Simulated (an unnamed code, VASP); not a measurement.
# SiRu in two plane-wave programs

One calculation is typed for both programs; each brings its own data sets and cutoff. How far apart do they land? The cell is taken from a series of VASP runs on this material, whose earlier steps may have relaxed, scaled or displaced it; both programs get it as it stands.

Program: the unnamed code. Level of theory: plane waves, with VASP 6.6.1 beside it; relaxation of cell and atoms at PBEsol. Results are calculated unless marked as measured.

## 1. The structure

Symmetry: Pm-3m, No. 221, cubic system. Conventional cell: a = 2.910 Å, b = 2.910 Å, c = 2.910 Å, α = 90.00°, β = 90.00°, γ = 90.00°. Nearest to Ru lie 8 Si at 2.52 Å. Nearest to Si lie 8 Ru at 2.52 Å. Farther neighbours are not listed.

Structure file:

```xyz
2
Lattice="2.9103 0.0000 0.0000 0.0000 2.9103 0.0000 0.0000 0.0000 2.9103" Properties=species:S:1:pos:R:3 pbc="T T T"
Ru    0.0000    0.0000    0.0000
Si    1.4552    1.4552    1.4552
```

## 2. VASP: relaxation of cell and atoms, PBEsol

The relaxed volume is the usual yardstick between codes: its relative difference is about their pressure difference at one cell divided by the bulk modulus.

Lines of VASP's logs that name or quote its potential files are left out.

The input, INCAR:

```
SYSTEM = SiRu
PREC = Accurate
ENCUT = 450
EDIFF = 1E-06
NELM = 100
ISMEAR = 0
SIGMA = 0.05
LREAL = .FALSE.
ALGO = Normal
GGA = PS
NBANDS = 15
LASPH = .TRUE.
LORBIT = 11
LWAVE = .FALSE.
LCHARG = .FALSE.
KPAR = 4
IBRION = 2
NSW = 50
ISIF = 3
EDIFFG = -0.006
```

The input, POSCAR:

```
SiRu
1.0
    2.9103264662      0.0000000000      0.0000000000
    0.0000000000      2.9103264662      0.0000000000
    0.0000000000      0.0000000000      2.9103264662
Ru Si
1 1
Direct
    0.0000000000      0.0000000000      0.0000000000
    0.5000000000      0.5000000000      0.5000000000
```

The input, KPOINTS:

```
Automatic mesh
0
Gamma
12 12 12
0 0 0
```

PAW data sets: Ru_pv and Si (PBE family, release 64).

Launch:

```console
> mpirun -np 4 vasp_std
```

Numbers of over 12 decimals in the logs are rounded to 6 here.

The log of the run:

```text
[banner, memory and clock lines left out]
running    4 mpi-ranks, on    1 nodes
 distrk:  each k-point on    1 cores,    4 groups
 distr:  one band on    1 cores,    1 groups

 POSCAR found type information on POSCAR RuSi
 POSCAR found :  2 types and       2 ions
|                                                                             |
|               ----> ADVICE to this user running VASP <----                  |
|                                                                             |
|     You enforced a specific xc type in the INCAR file but a different       |
|     [... a line on the potential file left out ...]
|     I HOPE YOU KNOW WHAT YOU ARE DOING!                                     |
|                                                                             |

 LDA part: xc-table for (Slater+PW92), standard interpolation
 POSCAR, INCAR and KPOINTS ok, starting setup
 FFT: planning ... GRIDC
 FFT: planning ... GRID_SOFT
 FFT: planning ... GRID
 WAVECAR not read
 entering main loop
       N       E                     dE             d eps       ncg     rms          rms(c)
DAV:   1     0.108918530442E+03    0.10892E+03   -0.94391E+03  2544   0.107E+03
DAV:   2    -0.163184347459E+02   -0.12524E+03   -0.12108E+03  2940   0.302E+02
DAV:   3    -0.181529757096E+02   -0.18345E+01   -0.18240E+01  3080   0.381E+01
DAV:   4    -0.181647173156E+02   -0.11742E-01   -0.11739E-01  3029   0.314E+00
DAV:   5    -0.181649748805E+02   -0.25756E-03   -0.25755E-03  3330   0.342E-01    0.182E+01
DAV:   6    -0.174915189336E+02    0.67346E+00   -0.33424E+00  2793   0.201E+01    0.412E+00
DAV:   7    -0.173692387427E+02    0.12228E+00   -0.34999E-01  2702   0.672E+00    0.399E+00
DAV:   8    -0.173446983848E+02    0.24540E-01   -0.53133E-02  2947   0.183E+00    0.347E-01
DAV:   9    -0.173446202226E+02    0.78162E-04   -0.10770E-03  3168   0.215E-01    0.255E-01
DAV:  10    -0.173445882138E+02    0.32009E-04   -0.26268E-04  2877   0.184E-01    0.360E-02
DAV:  11    -0.173445762852E+02    0.11929E-04   -0.28700E-05  3122   0.624E-02    0.129E-02
DAV:  12    -0.173445758571E+02    0.42801E-06   -0.27251E-07  2121   0.497E-03
   1 F= -.17344576E+02 E0= -.17344230E+02  d E =-.173446E+02
 curvature:   0.00 expect dE= 0.000E+00 dE for cont linesearch  0.000E+00
 trial: gam= 0.00000 g(F)=  0.000E+00 g(S)=  0.367E-07 ort = 0.000E+00 (trialstep = 0.100E+01)
 search vector abs. value=  0.368E-07
 reached required accuracy - stopping structural energy minimisation
```

From OUTCAR (step 2):

```text
ion  position               nearest neighbor table
   1  0.000  0.000  0.000-   2 2.52   2 2.52   2 2.52   2 2.52   2 2.52   2 2.52   2 2.52   2 2.52

  LATTYP: Found a simple cubic cell.
 ALAT       =     2.9103264662

 Subroutine GETGRP returns: Found 48 space group operations
 (whereof 48 operations were pure point group operations)

The static configuration has the point symmetry O_h .

 Found     84 irreducible k-points:

   k-points           NKPTS =     84   k-points in BZ     NKDIM =     84   number of bands    NBANDS=     15

   dimension x,y,z NGX =    20 NGY =   20 NGZ =   20
   dimension x,y,z NGXF=    40 NGYF=   40 NGZF=   40

   ENCUT  =  450.0 eV  33.07 Ry    5.75 a.u.   5.03  5.03  5.03*2*pi/ulx,y,z

   NELECT =      18.0000    total number of electrons

 k-points in reciprocal lattice and weights: Automatic mesh
   0.00000000  0.00000000  0.00000000       0.001
   0.08333333  0.00000000  0.00000000       0.003
   0.16666667  0.00000000  0.00000000       0.003
   0.25000000  0.00000000  0.00000000       0.003
   0.33333333  0.00000000  0.00000000       0.003
   0.41666667  0.00000000  0.00000000       0.003
   0.50000000  0.00000000  0.00000000       0.002
   0.08333333  0.08333333  0.00000000       0.007
   0.16666667  0.08333333  0.00000000       0.014
[...]
0.50000000  0.50000000  0.41666667       0.003
   0.50000000  0.50000000  0.50000000       0.001

 average (electrostatic) potential at core
       1 -66.2690       2 -76.4079

 E-fermi :  13.4706

 k-point     1 :       0.0000    0.0000    0.0000
  band No.  band energies     occupation
    ...
      5       8.2296      2.00000
      6       8.2296      2.00000
      7      12.5482      2.00000
      8      12.5482      2.00000
      9      12.5482      2.00000
     10      16.0979      0.00000
     11      16.0979      0.00000
     12      16.0979      0.00000
     13      22.9023      0.00000
     14      22.9023      0.00000
    ...

 k-point     2 :       0.0833    0.0000    0.0000
  band No.  band energies     occupation
    ...
      5       8.2425      2.00000
      6       8.2862      2.00000
      7      12.2588      2.00000
      8      12.2588      2.00000
      9      12.5701      2.00000
     10      15.6122      0.00000
     11      16.4848      0.00000
     12      16.4848      0.00000
     13      22.5555      0.00000
     14      23.2720      0.00000
    ...

 k-point     3 :       0.1667    0.0000    0.0000
  band No.  band energies     occupation
    ...
      5       8.1847      2.00000
      6       8.4466      2.00000
      7      11.6469      2.00000
      8      11.6469      2.00000
      9      12.6307      2.00000
     10      14.6986      0.00000
     11      17.3953      0.00000
     12      17.3953      0.00000
     13      21.6977      0.00000
     14      23.7357      0.00000
    ...

  Total       -0.0007120     -0.0007120     -0.0007120     -0.0000000      0.0000000     -0.0000000
  in kB       -0.0462740     -0.0462740     -0.0462740     -0.0000000      0.0000000     -0.0000000
  external PRESSURE =      -0.0462740 kB  Pullay stress =       0.0000000 kB

  energy-cutoff  :      450.00
  volume of cell :       24.65
      direct lattice vectors                 reciprocal lattice vectors
     2.910326466  0.000000000  0.000000000     0.343604064  0.000000000  0.000000000
     0.000000000  2.910326466  0.000000000     0.000000000  0.343604064  0.000000000
     0.000000000  0.000000000  2.910326466     0.000000000  0.000000000  0.343604064

 POSITION                                       TOTAL-FORCE (eV/Angst)
 -----------------------------------------------------------------------------------
      0.00000      0.00000      0.00000         0.000000      0.000000      0.000000
      1.45516      1.45516      1.45516         0.000000      0.000000      0.000000
 -----------------------------------------------------------------------------------
    total drift:                               -0.000000      0.000000     -0.000000

  FREE ENERGIE OF THE ION-ELECTRON SYSTEM (eV)
  ---------------------------------------------------
  free  energy   TOTEN  =       -17.3445758571 eV

  energy  without entropy=      -17.3438834529  energy(sigma->0) =      -17.34422966

 reached required accuracy - stopping structural energy minimisation

 total charge
# of ion       s       p       d       tot
------------------------------------------
    1        0.336   6.319   6.258  12.913
    2        0.729   0.844   0.000   1.572
--------------------------------------------------
tot          1.065   7.163   6.258  14.485

[... 3 further parts left out ...]
```

CONTCAR:

```
SiRu
   1.00000000000000
     2.9103264661999999    0.0000000000000000    0.0000000000000000
     0.0000000000000000    2.9103264661999999    0.0000000000000000
     0.0000000000000000    0.0000000000000000    2.9103264661999999
  Ru              Si
     1     1
Direct
     0.0000000000000000    0.0000000000000000    0.0000000000000000
     0.5000000000000000    0.5000000000000000    0.5000000000000000
```

## 3. The unnamed code: relaxation of cell and atoms, PBEsol

The unnamed code runs on its default PAW (the set named soft_2) files.

The same cell, functional, mesh and smearing now go to the unnamed code, which takes its cutoff from its data sets.

The input, input.yaml:

```yaml
crystal:
  lattice:
    - [2.9103264662, 0.0, 0.0]
    - [0.0, 2.9103264662, 0.0]
    - [0.0, 0.0, 2.9103264662]
  atoms:
    - { symbol: Ru, position: [0.0, 0.0, 0.0] }
    - { symbol: Si, position: [0.5, 0.5, 0.5] }
hamiltonian:
  xc: pbesol
  pseudopotentials: { kind: paw }
kpoints:
  mp_grid: { grid: [12, 12, 12] }
scf:
  occupations: { method: gaussian, width: 0.05 }
relax:
  f_tol: 0.01
  max_steps: 60
  cell: { stress_tol: 0.05 }
output:
  forces: true
  stress: true
```

Launch:

```console
> dft run input.yaml --threads 4 --pin off --max-ram 9216MiB --backend cpu --events-out ev --progress --plain --runs-dir out
```

The log of the run:

```text
Engine: dft, aarch64-unknown-linux-gnu
Pseudopotentials: kind: paw
Pseudopotential: Ru, paw, valence charge 16, recommended cutoff 420 eV (normal), Ru.paw
Pseudopotential: Si, paw, valence charge 4, recommended cutoff 420 eV (normal), Si.paw
Functional definition: PBEsol
  exchange = pbesol_x
  correlation = pbesol_c
Crystal: 2 atoms, lattice volume = 24.650 Å³
Basis set: ecut = 420 eV, 461 PW (Γ), exchange–correlation on 40×40×40 points (8 copies of the dense FFT grid, shifted against one another)
Bands: 14, of which v1, the nominal top of the filled ones, is band 10 counted from 1 (9 counted from 0)
Symmetry: 48 space group operations
Space group: Pm-3m (ITA 221), of the structure as read, at distance tolerance 2.9e-5 Å
k-points: 84 of 1728
Non-local potential: Ru, projectors of the file, l = 0: 3, l = 1: 2, l = 2: 2, l = 3: 1
Non-local potential: Si, projectors of the file, l = 0: 2, l = 1: 2, l = 2: 2
PAW form: soft (Blöchl's): semilocal exchange-correlation on the pseudo side does not see the compensation charge
PAW frozen core: Ru, regenerated for the run's functional, and the local potential with it (the file was generated under x = pbe(κ = 0.804, μ = 0.219515), c = pbe(β = 0.066725))
PAW frozen core: Si, regenerated for the run's functional, and the local potential with it (the file was generated under x = pbe(κ = 0.804, μ = 0.219515), c = pbe(β = 0.066725))
PAW one-centre angular grid: Ru, 590 points (default); XC on 64 Gauss nodes
PAW one-centre angular grid: Si, 110 points (default); XC on 64 Gauss nodes
Initial density: superposition of atomic densities (neutral atoms: chi_scale 0, normalization atom), corrected by the library's trained network
Initial wavefunctions: pseudopotential atomic-orbital guess
Functional: x = pbesol(κ = 0.804, μ = 0.123457), c = pbesol(β = 0.046)
SCF iter   1: F=—  HF=-6439.431731 eV  |F-HF|=—  |Δ(HF+E_count)|=         —  Δρ=1.01e-2  dr2=2.84e-2  ethr=1.77e-3  ⟨swp⟩=5.2  Hψ=6550  notcnv=0
preconditioner: auto → none  [metal: Δε(μ)=0.006 eV  Ē_g=9.074 eV  σ=0.050 eV  W_gap=0.07  n_scr=6 (ndim 8)  ℏωp=25.9 eV  f_vac=0.000  D(μ)=0.49/eV (n_scr^D=0)  sad-step TF]
SCF iter   2: F=—  HF=-6439.426982 eV  |F-HF|=—  |Δ(HF+E_count)|=   4.75e-3  Δρ=5.87e-3  dr2=1.05e-2  ethr=1.42e-4  ⟨swp⟩=1.5  Hψ=1902  notcnv=0
SCF iter   3: F=—  HF=-6439.424661 eV  |F-HF|=—  |Δ(HF+E_count)|=   2.32e-3  Δρ=5.40e-4  dr2=4.68e-5  ethr=5.27e-5  ⟨swp⟩=2.2  Hψ=1767  notcnv=0
SCF iter   4: F=—  HF=-6439.424691 eV  |F-HF|=—  |Δ(HF+E_count)|=   2.97e-5  Δρ=1.30e-4  dr2=3.51e-6  ethr=2.34e-7  ⟨swp⟩=2.0  Hψ=1919  notcnv=0
iter 5 did not close the SCF: its close was put off for the readings that it lacked (scf_convergence_deferred on its scf_iter line)
SCF iter   5: F=-6439.424690 eV  HF=-6439.424690 eV  |F-HF|=2.28e-8  |Δ(HF+E_count)|=   5.25e-7  Δρ=1.49e-5  dr2=3.86e-8  ethr=1.76e-8  ⟨swp⟩=2.7  Hψ=1866  notcnv=0
SCF iter   6: F=-6439.424690 eV  HF=-6439.424690 eV  |F-HF|=1.98e-10  |Δ(HF+E_count)|=   5.65e-9  Δρ=1.75e-6  dr2=2.93e-10  ethr=1.93e-10  ⟨swp⟩=2.0  Hψ=3970  notcnv=0
SCF 1 converged in 6 iterations: F = -6439.424690 eV  dr2 = 2.93e-10
  greatest PAW one-centre occupation: 0.999 electrons in one spin orbital (limit 2), on the Ru atom at site 0 (counted from 0), in its partial waves of l = 0
relax step   1: F+E_penalty+E_count = -6439.42469048 eV  Δ(F+E_penalty+E_count) = +0.000e0 eV  max|allowed force component| = 3.040e-31 eV/Å  Δτ_max = 0.0000 Å  P = -0.172 GPa  Ω = 24.650 Å³  (6 SCF iters, dr2 threshold 1.00e-7 eV, accepted)
[...]
relax step   2: F+E_penalty+E_count = -6439.42470374 eV  Δ(F+E_penalty+E_count) = -1.326e-5 eV  max|allowed force component| = 6.574e-32 eV/Å  Δτ_max = 0.0000 Å  P = +0.023 GPa  Ω = 24.633 Å³  energy of the carried Pulay correction = +5.018e-6 eV  (6 SCF iters, dr2 threshold 7.42e-8 eV, accepted)
[...]
relax step   3: F+E_penalty+E_count = -6439.42469887 eV  Δ(F+E_penalty+E_count) = +4.873e-6 eV  max|allowed force component| = 3.657e-31 eV/Å  Δτ_max = 0.0000 Å  P = +0.023 GPa  Ω = 24.633 Å³  stress off target by 2.30e-2 GPa  SCF on the basis re-selected at this cell (its energy is not comparable with the rows above)  (8 SCF iters)
basis re-selected at this cell: Δ(F+E_penalty+E_count) = +4.873e-6 eV, ΔP = +0.000 GPa vs the last step (what re-selecting the basis moved, of the pressure what is left beyond the Pulay correction that the steps carried, after the strain that the cell walked since its last selection, with what the two solves' SCF thresholds leave and, on support functions, any second-order correction that the steps lacked; it is no m [...]
SCF converged after 8 iterations
Free energy (F): -6439.424699 eV
Harris-Foulkes:  -6439.424699 eV  (|F-HF|=1.82e-12)
Internal energy: -6439.424012 eV  (E = F + TS)
E sigma→0 (E₀):  -6439.424355 eV
Entropy (-TS):   -0.000687 eV (-0.344 meV/atom)
Fermi energy:    19.704057 eV
--- Per-component energies (eV) ---
  E_band       = -65.454943
  E_kinetic    = 563.670270
  E_local      = -1643.110122  (includes V_loc(G=0)·N_el)
  E_nonlocal   = 370.247908
  E_hartree    = 579.997994
  E_xc         = -247.849189
  E_vxc        = -290.435144  (∫ρ·V_xc dr)
  E_paw        = -3898.997723  (= ΣΔE_a)
  E_vpaw       = -225.823614  (= ΣTr[D̂ρ^β])
  E_aug_tail   = -0.000225  (compensation charges beyond the density's cutoff)
  E_ewald      = -2163.667782
  E_core_change = 0.284857  (= ΣΔE_core)
  E_smearing   = -0.000687  (= −TS)
  E_closure    = 0.000000  (closes the sum)
  Σ components = -6439.424699   (vs F -6439.424699, Δ=0.00e0)
--- Forces (eV/Å), atoms counted from 1 ---
  atom   1  Ru    -0.00000000    -0.00000000    -0.00000000
  atom   2  Si     0.00000000    -0.00000000    -0.00000000
  max |Σ_I F_I| component: 7.15e-31 eV/Å
--- Stress (GPa, compression-positive) ---
        0.022979       0.000000      -0.000000
        0.000000       0.022979      -0.000000
       -0.000000      -0.000000       0.022979
  P = ⅓ Tr σ = 0.0230 GPa (0.230 kbar)
--- Relaxed structure (2 steps of the walk, 2 accepted, 1 SCFs on fresh bases) ---
  F+E_penalty+E_count = -6439.42469887 eV   max|allowed force component| = 3.657e-31 eV/Å   (the final SCF, on the basis selected at the relaxed cell)
  cell:  # Å, volume = 24.6328 Å³
    - [2.909630, 0.0, 0]
    - [0.0, 2.909630, 0]
    - [0, 0, 2.909630]
  atoms:
    - { symbol: Ru, position: [0, 0, 0] }
    - { symbol: Si, position: [0.5, 0.5, 0.5] }
```

It took 1.4 s on 4 threads of Arm Neoverse V2, shared host; peak memory 0.31 GiB; 4.5 s of CPU time.

## 4. Side by side

Known differences besides the potentials themselves: both relaxations stop at a tolerance, which leaves soft axes loose, and VASP keeps its plane-wave basis; the data sets hold 20 valence electrons in the unnamed code (default PAW (the set named soft_2) files) and 18 in VASP; the cutoff is 420 eV in the unnamed code and 450 eV in VASP; the unnamed code makes its cores anew for this functional, VASP keeps those of its PBE data sets; the unnamed code adds a Pulay correction to the stress that steers its cell, VASP none. Total energies have different zeros and are not compared.

Compared:

| quantity | unnamed code | VASP | difference |
| --- | --- | --- | --- |
| volume (Å³) | 24.63 | 24.65 | -0.07 % |
| edge a after relaxation, in the typed setting (Å) | 2.910 | 2.910 | -0.02 % |

The walks stopped with 0.02 GPa left in the unnamed code and 0.00 GPa in VASP; each walk ends within a tolerance, so the volume difference is uncertain by about these residues over the bulk modulus, most in soft cells.

## 5. Outcome

- difference in volume (relaxation of cell and atoms, PBEsol): -0.072 %

The difference in volume is -0.072 % (relaxation of cell and atoms, PBEsol), within the 1.2 % picked in this series as the mark of a large difference, as far as the stopping tolerances let one tell. How closely two codes agree says nothing of how well the functional describes the real material.

[Lines on the potential files, build, host, timing and source positions are cut from VASP's logs without a mark.]

[Logs are printed without paths, hosts, clocks, repeated set-up lines and the standing remarks that a program may print on its own settings, such as how far it seeks lower states.]

[Hosts, paths, dates, database ids (printed as entryN), source tags and the programs' standing remarks are cut or masked in the printed files.]
